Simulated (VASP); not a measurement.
# SnSb2Te4: zone-centre modes, functional by functional

How much do the zone-centre frequencies of SnSb2Te4 depend on the functional? The starting structure is a measured crystal structure from the Crystallography Open Database.

Method: Kohn-Sham DFT with plane waves and PAW; LDA, PBEsol, PBE and PBEsol + D3(BJ), in VASP 6.6.1.

## (1) Starting point

It takes space group R-3m (No. 166, trigonal). The conventional cell has a = 4.310 Å, b = 4.310 Å, c = 41.700 Å, α = 90.00°, β = 90.00°, γ = 120.00°. Te has 3 Sb at 3.23 Å and 3 Sn at 3.23 Å nearest. Nearest to Te lie 3 Te at 3.03 Å and 3 Sb at 3.18 Å. Nearest to Sb lie 6 Te at 3.18 to 3.23 Å. Nearest to Sn lie 6 Te at 3.23 Å. Farther neighbours and most contacts between anions are not listed.

Structure file:

```
Te Sb Sn
1.0
     2.15500    3.73257    0.00000
    -2.15500    3.73257    0.00000
     0.00000   -2.48838   13.90000
Te Sb Sn
4 2 1
Direct
  0.71600 0.71600 0.14800
  0.28400 0.28400 0.85200
  0.85400 0.85400 0.56200
  0.14600 0.14600 0.43800
  0.56800 0.56800 0.70400
  0.43200 0.43200 0.29600
  0.00000 0.00000 0.00000
```

## (2) Modes with LDA

LDA, the lowest rung, knows the local density alone. The cell comes from a relaxation at this level, not shown (214.64 Å³).

The input, INCAR:

```
SYSTEM = SnSb2Te4
PREC = Accurate
ENCUT = 450
EDIFF = 1E-08
NELM = 100
ISMEAR = 0
SIGMA = 0.05
LREAL = .FALSE.
ALGO = Normal
GGA = CA
NBANDS = 31
LORBIT = 11
LWAVE = .FALSE.
LCHARG = .FALSE.
KPAR = 8
IBRION = 6
NFREE = 2
POTIM = 0.015
NSW = 1
ISIF = 2
```

The input, POSCAR:

```
SnSb2Te4
1.0
    2.1483354741      3.7210261929      0.0000000000
   -2.1483354741      3.7210261929      0.0000000000
    0.0000000000     -2.4806841286     13.4248561367
Te Sb Sn
4 2 1
Direct
    0.7127625032      0.7127625032      0.1382875095
    0.2872374968      0.2872374968      0.8617124905
    0.8644465615      0.8644465615      0.5933396845
    0.1355534385      0.1355534385      0.4066603155
    0.5725949920      0.5725949920      0.7177849760
    0.4274050080      0.4274050080      0.2822150240
    0.0000000000      0.0000000000      0.0000000000
```

The input, KPOINTS:

```
Automatic mesh
0
Gamma
8 8 8
0 0 0
```

The projector-augmented-wave data sets are Te, Sb and Sn_d (LDA family, release 64).

Launch:

```
> mpirun -np 8 vasp_std
```

What it wrote:

```text
[banner, memory and clock lines left out]
running    8 mpi-ranks, on    1 nodes
 distrk:  each k-point on    1 cores,    8 groups
 distr:  one band on    1 cores,    1 groups

 POSCAR found type information on POSCAR TeSbSn
 POSCAR found :  3 types and       7 ions
|                                                                             |
|           W    W    AA    RRRRR   N    N  II  N    N   GGGG   !!!           |
|           W    W   A  A   R    R  NN   N  II  NN   N  G    G  !!!           |
|           W    W  A    A  R    R  N N  N  II  N N  N  G       !!!           |
|           W WW W  AAAAAA  RRRRR   N  N N  II  N  N N  G  GGG   !            |
|           WW  WW  A    A  R   R   N   NN  II  N   NN  G    G                |
|           W    W  A    A  R    R  N    N  II  N    N   GGGG   !!!           |
|                                                                             |
|     For optimal performance we recommend to set                             |
|       NCORE = 2 up to number-of-cores-per-socket                            |
|     NCORE specifies how many cores store one orbital (NPAR=cpu/NCORE).      |
|     This setting can greatly improve the performance of VASP for DFT.       |
|     The default, NCORE=1 might be grossly inefficient on modern             |
|     multi-core architectures or massively parallel machines. Do your        |
|     Unfortunately you need to use the default for GW and RPA                |
|     calculations (for HF NCORE is supported but not extensively tested      |
|     yet).                                                                   |
|                                                                             |

 LDA part: xc-table for (Slater(with rela. corr.)+CA(PZ))
 , standard interpolation
 POSCAR, INCAR and KPOINTS ok, starting setup
 FFT: planning ... GRIDC
 FFT: planning ... GRID_SOFT
 FFT: planning ... GRID
 WAVECAR not read
 entering main loop
       N       E                     dE             d eps       ncg     rms          rms(c)
DAV:   1     0.327102200508E+03    0.32710E+03   -0.16959E+04  4038   0.127E+03
DAV:   2     0.969781938729E+01   -0.31740E+03   -0.30435E+03  4447   0.285E+02
DAV:   3    -0.287041815180E+02   -0.38402E+02   -0.36391E+02  5023   0.106E+02
DAV:   4    -0.305950120312E+02   -0.18908E+01   -0.18536E+01  4977   0.250E+01
DAV:   5    -0.306707356765E+02   -0.75724E-01   -0.75612E-01  5875   0.530E+00    0.112E+01
DAV:   6    -0.304770092215E+02    0.19373E+00   -0.27624E-01  5133   0.295E+00    0.727E+00
DAV:   7    -0.304785901919E+02   -0.15810E-02   -0.29663E-01  4599   0.227E+00    0.971E-01
DAV:   8    -0.304657922634E+02    0.12798E-01   -0.33229E-02  4893   0.109E+00    0.752E-01
DAV:   9    -0.304645401363E+02    0.12521E-02   -0.96180E-03  4769   0.460E-01    0.471E-01
DAV:  10    -0.304646192500E+02   -0.79114E-04   -0.35035E-03  4994   0.221E-01    0.927E-02
DAV:  11    -0.304645954435E+02    0.23807E-04   -0.20707E-04  4765   0.816E-02    0.843E-02
DAV:  12    -0.304645947091E+02    0.73441E-06   -0.57576E-05  4929   0.394E-02    0.532E-02
DAV:  13    -0.304645935299E+02    0.11792E-05   -0.92965E-06  4638   0.140E-02    0.810E-03
DAV:  14    -0.304645938590E+02   -0.32909E-06   -0.38215E-06  5254   0.744E-03    0.863E-03
DAV:  15    -0.304645938135E+02    0.45469E-07   -0.10367E-06  4753   0.534E-03    0.317E-03
DAV:  16    -0.304645937836E+02    0.29896E-07   -0.13562E-07  4775   0.224E-03    0.918E-04
DAV:  17    -0.304645937858E+02   -0.22269E-08   -0.51415E-08  4439   0.112E-03
   1 F= -.30464594E+02 E0= -.30464570E+02  d E =-.475501E-04
[... from here on, the cycles between the ionic steps are left out ...]
   2 F= -.30464216E+02 E0= -.30464193E+02  d E =-.474907E-04
   3 F= -.30464216E+02 E0= -.30464193E+02  d E =-.474921E-04
   4 F= -.30464070E+02 E0= -.30464048E+02  d E =-.434885E-04
   5 F= -.30464120E+02 E0= -.30464095E+02  d E =-.496659E-04
   6 F= -.30464194E+02 E0= -.30464170E+02  d E =-.477552E-04
   7 F= -.30464194E+02 E0= -.30464170E+02  d E =-.477548E-04
   8 F= -.30463994E+02 E0= -.30463968E+02  d E =-.514627E-04
   9 F= -.30463948E+02 E0= -.30463927E+02  d E =-.416523E-04
  10 F= -.30464316E+02 E0= -.30464292E+02  d E =-.481560E-04
  11 F= -.30464316E+02 E0= -.30464292E+02  d E =-.481557E-04
  12 F= -.30463802E+02 E0= -.30463782E+02  d E =-.393344E-04
  13 F= -.30463747E+02 E0= -.30463722E+02  d E =-.491897E-04
  14 F= -.30464340E+02 E0= -.30464316E+02  d E =-.475881E-04
  15 F= -.30464340E+02 E0= -.30464316E+02  d E =-.475932E-04
  16 F= -.30464033E+02 E0= -.30464010E+02  d E =-.470046E-04
 Finite differences progress:
  Degree of freedom:   8/  8
  Displacement:        1/  2
  Total:              15/ 16
 bond charge predicted
       N       E                     dE             d eps       ncg     rms          rms(c)
DAV:   1    -0.304522213296E+02    0.11812E-01   -0.44632E+00  4886   0.733E+00    0.440E-01
DAV:   2    -0.304638780311E+02   -0.11657E-01   -0.12611E-01  5763   0.168E+00    0.158E-01
DAV:   3    -0.304640525088E+02   -0.17448E-03   -0.29315E-03  4353   0.311E-01    0.149E-01
DAV:   4    -0.304640488259E+02    0.36829E-05   -0.13728E-04  5628   0.697E-02    0.131E-01
DAV:   5    -0.304640398457E+02    0.89803E-05   -0.33857E-05  4522   0.249E-02    0.421E-02
DAV:   6    -0.304640353098E+02    0.45359E-05   -0.23925E-05  5568   0.380E-02    0.432E-02
DAV:   7    -0.304640343957E+02    0.91404E-06   -0.31234E-06  4640   0.878E-03    0.355E-02
DAV:   8    -0.304640342292E+02    0.16650E-06   -0.41206E-07  5203   0.287E-03    0.316E-02
DAV:   9    -0.304640339555E+02    0.27369E-06   -0.12133E-07  5521   0.246E-03    0.252E-02
DAV:  10    -0.304640332869E+02    0.66860E-06   -0.12855E-06  5905   0.540E-03    0.567E-03
DAV:  11    -0.304640333066E+02   -0.19655E-07   -0.36945E-07  4443   0.245E-03    0.320E-03
DAV:  12    -0.304640332989E+02    0.76775E-08   -0.78181E-09  3101   0.625E-04
  17 F= -.30464033E+02 E0= -.30464010E+02  d E =-.470023E-04
 Finite differences progress:
  Degree of freedom:   8/  8
  Displacement:        2/  2
  Total:              16/ 16
```

Elapsed: 11 min, on 8 MPI ranks of Intel Xeon 6975P-C (Granite Rapids), shared host; peak memory 15 GiB; 78 min of CPU time.

Lines that name or quote the potential files are left out of all logs, and their timing lines are given in words.

(Part 1 of 3 ends here.)

[Lines on the potential files, build, host, timing and source positions are cut from VASP's logs without a mark.]

[Logs are printed without paths, hosts, clocks, repeated set-up lines and the standing remarks that a program may print on its own settings, such as how far it seeks lower states.]

[Hosts, paths, dates, database ids (printed as entryN), source tags and the programs' standing remarks are cut or masked in the printed files.]
